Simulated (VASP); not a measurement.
# Moments of Sr2Fe2S2OF2 against U, part 2 of 2

Aim: follow the moments of Sr2Fe2S2OF2 as U grows. The starting structure is a measured crystal structure from the Crystallography Open Database. The reference starts from antiferromagnetic moments, in one pattern that fits into this cell.

VASP 6.6.1.

Results so far: PBEsol 3.23 μB on Fe; PBEsol+U (Fe d 2 eV) 3.49 μB on Fe.

## 4. Run with PBEsol+U (Fe d 4 eV)

Level of this step: PBEsol, DFT+U (Fe d 4 eV), spin-polarised from an antiferromagnetic start; plane waves and PAW (Sr_sv, Fe, S, F, O) (VASP).

Against step 2 the input has LDAU = .TRUE., LDAUTYPE = 2, LDAUL = -1 2 -1 -1 -1, LDAUU = 0 4 0 0 0, LDAUJ = 0 0 0 0 0, LDAUPRINT = 1 and LASPH = .TRUE..

INCAR reads:

```
SYSTEM = Sr2Fe2S2OF2
PREC = Accurate
ENCUT = 480
EDIFF = 1E-06
NELM = 150
ISMEAR = 1
SIGMA = 0.15
LREAL = .FALSE.
ALGO = Normal
GGA = PS
NBANDS = 47
ISPIN = 2
MAGMOM = 0 0 3 -3 0 0 0 0 0
LDAU = .TRUE.
LDAUTYPE = 2
LDAUL = -1 2 -1 -1 -1
LDAUU = 0 4 0 0 0
LDAUJ = 0 0 0 0 0
LDAUPRINT = 1
LASPH = .TRUE.
LMAXMIX = 4
LORBIT = 11
LWAVE = .FALSE.
LCHARG = .FALSE.
KPAR = 8
```

POSCAR reads:

```
Sr2Fe2S2OF2
1.0
   -2.0200000000      2.0200000000      8.9990000000
    2.0200000000     -2.0200000000      8.9990000000
    2.0200000000      2.0200000000     -8.9990000000
Sr Fe S F O
2 2 2 2 1
Direct
    0.3290000000      0.3290000000      0.0000000000
    0.6710000000      0.6710000000      0.0000000000
    0.5000000000      0.0000000000      0.5000000000
    0.0000000000      0.5000000000      0.5000000000
    0.9061900000      0.9061900000      0.0000000000
    0.0938100000      0.0938100000      0.0000000000
    0.7500000000      0.2500000000      0.5000000000
    0.2500000000      0.7500000000      0.5000000000
    0.5000000000      0.5000000000      0.0000000000
```

KPOINTS reads:

```
Automatic mesh
0
Gamma
10 10 10
0 0 0
```

PAW data sets: Sr_sv, Fe, S, F and O (PBE family, release 64).

Command:

```
$ mpirun -np 8 vasp_std
```

Log:

```text
[... set-up lines as in an earlier step ...]
 entering main loop
       N       E                     dE             d eps       ncg     rms          rms(c)
DAV:   1     0.689245336580E+03    0.68925E+03   -0.29279E+04 19176   0.137E+03
DAV:   2     0.360842413537E+02   -0.65316E+03   -0.61368E+03 20029   0.375E+02
DAV:   3    -0.514930944883E+02   -0.87577E+02   -0.85575E+02 23045   0.153E+02
DAV:   4    -0.583104722596E+02   -0.68174E+01   -0.67484E+01 30570   0.388E+01
[...]
DAV:  16    -0.547977034608E+02    0.41536E-05   -0.35030E-05 28618   0.379E-02    0.130E-02
DAV:  17    -0.547977026090E+02    0.85182E-06   -0.11557E-05 24940   0.206E-02    0.652E-03
DAV:  18    -0.547977030065E+02   -0.39749E-06   -0.21812E-06 15458   0.114E-02
   1 F= -.54797703E+02 E0= -.54799828E+02  d E =0.637524E-02  mag=     0.0000
```

Wall time 9.4 min (8 MPI ranks of Intel Xeon 6975P-C (Granite Rapids), shared host); peak memory 13 GiB.

Parts of OUTCAR (step 4):

```text
  Total       -1.9530063     -1.9530063     -1.6295786     -0.0000000     -0.0000000      0.0000000
  in kB      -21.3038086    -21.3038086    -17.7757903     -0.0000000     -0.0000000      0.0000000
  external PRESSURE =     -20.1278025 kB  Pullay stress =       0.0000000 kB

 POSITION                                       TOTAL-FORCE (eV/Angst)
 -----------------------------------------------------------------------------------
      0.00000      0.00000      5.92134         0.000000      0.000000     -0.005262
      0.00000      0.00000     12.07666        -0.000000     -0.000000      0.005262
      0.00000      2.02000      0.00000         0.000000      0.000000      0.000000
      2.02000      0.00000      0.00000         0.000000      0.000000      0.000000
      0.00000      0.00000     16.30961         0.000000      0.000000      0.077779
      0.00000      0.00000      1.68839        -0.000000     -0.000000     -0.077779
     -0.00000      2.02000      4.49950         0.000000      0.000000      0.000000
      2.02000     -0.00000      4.49950         0.000000      0.000000      0.000000
      0.00000      0.00000      8.99900         0.000000      0.000000      0.000000
 -----------------------------------------------------------------------------------
    total drift:                                0.000000      0.000000     -0.000000

  FREE ENERGIE OF THE ION-ELECTRON SYSTEM (eV)
  ---------------------------------------------------
  free  energy   TOTEN  =       -54.7977030065 eV

  energy  without entropy=      -54.8040782477  energy(sigma->0) =      -54.79982809

 magnetization (x)
# of ion       s       p       d       tot
------------------------------------------
    1        0.000   0.000   0.000   0.000
    2        0.000   0.000   0.000   0.000
    3        0.028   0.026   3.576   3.629
    4       -0.028  -0.026  -3.576  -3.629
    5        0.000   0.000   0.000   0.000
    6        0.000   0.000   0.000   0.000
    7        0.000   0.000   0.000   0.000
    8        0.000   0.000   0.000   0.000
    9        0.000   0.000   0.000   0.000
--------------------------------------------------
tot          0.000   0.000   0.000   0.000

[... 2 parts as in an earlier step ...]

[... 1 further part left out ...]
[key lines of the parts left out:]
E-fermi :   3.2099
```

PBEsol+U (Fe d 4 eV): the moments inside the Fe spheres have a mean size of 3.63 μB, and the cell carries 0.00 μB, with a gap of 2.40 eV on the mesh.

## 5. Run with PBEsol+U (Fe d 6 eV)

Against step 2 the input has LDAU = .TRUE., LDAUTYPE = 2, LDAUL = -1 2 -1 -1 -1, LDAUU = 0 6 0 0 0, LDAUJ = 0 0 0 0 0, LDAUPRINT = 1 and LASPH = .TRUE..

INCAR: that of step 4 with these lines changed.

```diff
@@ -16,3 +16,3 @@
 LDAUL = -1 2 -1 -1 -1
-LDAUU = 0 4 0 0 0
+LDAUU = 0 6 0 0 0
 LDAUJ = 0 0 0 0 0
```

POSCAR is that of step 4.

KPOINTS is that of step 4.

Command:

```
$ mpirun -np 8 vasp_std
```

Log:

```text
[... set-up lines as in an earlier step ...]
 entering main loop
       N       E                     dE             d eps       ncg     rms          rms(c)
DAV:   1     0.689757331313E+03    0.68976E+03   -0.29347E+04 19176   0.137E+03
DAV:   2     0.388511641370E+02   -0.65091E+03   -0.61265E+03 20065   0.374E+02
DAV:   3    -0.488307288692E+02   -0.87682E+02   -0.85756E+02 22578   0.153E+02
DAV:   4    -0.557193049582E+02   -0.68886E+01   -0.68145E+01 30689   0.393E+01
[...]
DAV:  15    -0.538782155004E+02   -0.36982E-04   -0.10250E-04 28633   0.734E-02    0.292E-02
DAV:  16    -0.538782179346E+02   -0.24342E-05   -0.23810E-05 25054   0.277E-02    0.843E-03
DAV:  17    -0.538782178789E+02    0.55707E-07   -0.36963E-06 20931   0.102E-02
   1 F= -.53878218E+02 E0= -.53881159E+02  d E =0.882254E-02  mag=     0.0000
```

Wall time 9 min (8 MPI ranks); peak memory 13 GiB; 72 min of CPU time.

OUTCAR, selected parts (step 5):

```text
  Total       -1.2891980     -1.2891980     -1.1024385     -0.0000000      0.0000000      0.0000000
  in kB      -14.0628461    -14.0628461    -12.0256334     -0.0000000      0.0000000      0.0000000
  external PRESSURE =     -13.3837752 kB  Pullay stress =       0.0000000 kB

 POSITION                                       TOTAL-FORCE (eV/Angst)
 -----------------------------------------------------------------------------------
      0.00000      0.00000      5.92134        -0.000000     -0.000000     -0.022221
      0.00000      0.00000     12.07666         0.000000      0.000000      0.022221
      0.00000      2.02000      0.00000        -0.000000     -0.000000     -0.000000
      2.02000      0.00000      0.00000        -0.000000     -0.000000     -0.000000
      0.00000      0.00000     16.30961         0.000000      0.000000     -0.051137
      0.00000      0.00000      1.68839        -0.000000     -0.000000      0.051137
     -0.00000      2.02000      4.49950        -0.000000     -0.000000     -0.000000
      2.02000     -0.00000      4.49950        -0.000000     -0.000000     -0.000000
      0.00000      0.00000      8.99900        -0.000000     -0.000000      0.000000
 -----------------------------------------------------------------------------------
    total drift:                                0.000000      0.000000     -0.000000

  FREE ENERGIE OF THE ION-ELECTRON SYSTEM (eV)
  ---------------------------------------------------
  free  energy   TOTEN  =       -53.8782178789 eV

  energy  without entropy=      -53.8870404210  energy(sigma->0) =      -53.88115873

 magnetization (x)
# of ion       s       p       d       tot
------------------------------------------
    1        0.000   0.000   0.000   0.000
    2        0.000   0.000   0.000   0.000
    3        0.029   0.027   3.697   3.752
    4       -0.029  -0.027  -3.697  -3.752
    5        0.000   0.000   0.000   0.000
    6        0.000   0.000   0.000   0.000
    7        0.000   0.000   0.000   0.000
    8        0.000   0.000   0.000   0.000
    9        0.000   0.000   0.000   0.000
--------------------------------------------------
tot          0.000   0.000   0.000   0.000

[... 2 parts as in an earlier step ...]

[... 1 further part left out ...]
[key lines of the parts left out:]
E-fermi :   2.9377
```

PBEsol+U (Fe d 6 eV): the moments inside the Fe spheres have a mean size of 3.75 μB, and the cell carries 0.00 μB, with a gap of 3.30 eV on the mesh.

## 6. The runs compared

```
                 run  mean size of the moment on Fe (μB)  cell (μB)  gap on the mesh (eV)  core minutes
              PBEsol                                3.23        0.0                  none          78.0
PBEsol+U (Fe d 2 eV)                                3.49        0.0                  1.25          75.3
PBEsol+U (Fe d 4 eV)                                3.63        0.0                   2.4          75.3
PBEsol+U (Fe d 6 eV)                                3.75        0.0                   3.3          72.3
```

Core minutes are wall time times ranks of the run shown, on a shared host.

## 7. Summary of results

* mean size of the moment on Fe, PBEsol: 3.23 μB
* mean size of the moment on Fe, PBEsol+U (Fe d 2 eV): 3.49 μB
* mean size of the moment on Fe, PBEsol+U (Fe d 4 eV): 3.63 μB
* mean size of the moment on Fe, PBEsol+U (Fe d 6 eV): 3.75 μB

What this shows: In order of rising U the Fe moment is 3.23, 3.49, 3.63, 3.75 μB and the gap on the mesh no gap, 1.246 eV, 2.404 eV, 3.299 eV. DFT+U can end in one of several states, and no search among them was made. LASPH is on in some of these runs and off in others, which adds a little to the differences. Orbital moments aren't included. Experiment finds antiferromagnetic order in this phase at low temperature (arxiv:1301.5056), which need not be an order tried here. Moments are counted inside the PAW spheres, so the part between the atoms is missing from them. The magnetic order was set by hand and not searched for; longer or canted orders weren't tried. Another run with the same input but another start ends lower by 16 meV an atom, with moments of up to 3.4 μB and 7.9 μB a cell; so the state that PBEsol gives here isn't the lowest. Further runs on this material are not shown.

[Lines on the potential files, build, host, timing and source positions are cut from VASP's logs without a mark.]

[Logs are printed without paths, hosts, clocks, repeated set-up lines and the standing remarks that a program may print on its own settings, such as how far it seeks lower states.]

[Hosts, paths, dates, database ids (printed as entryN), source tags and the programs' standing remarks are cut or masked in the printed files.]
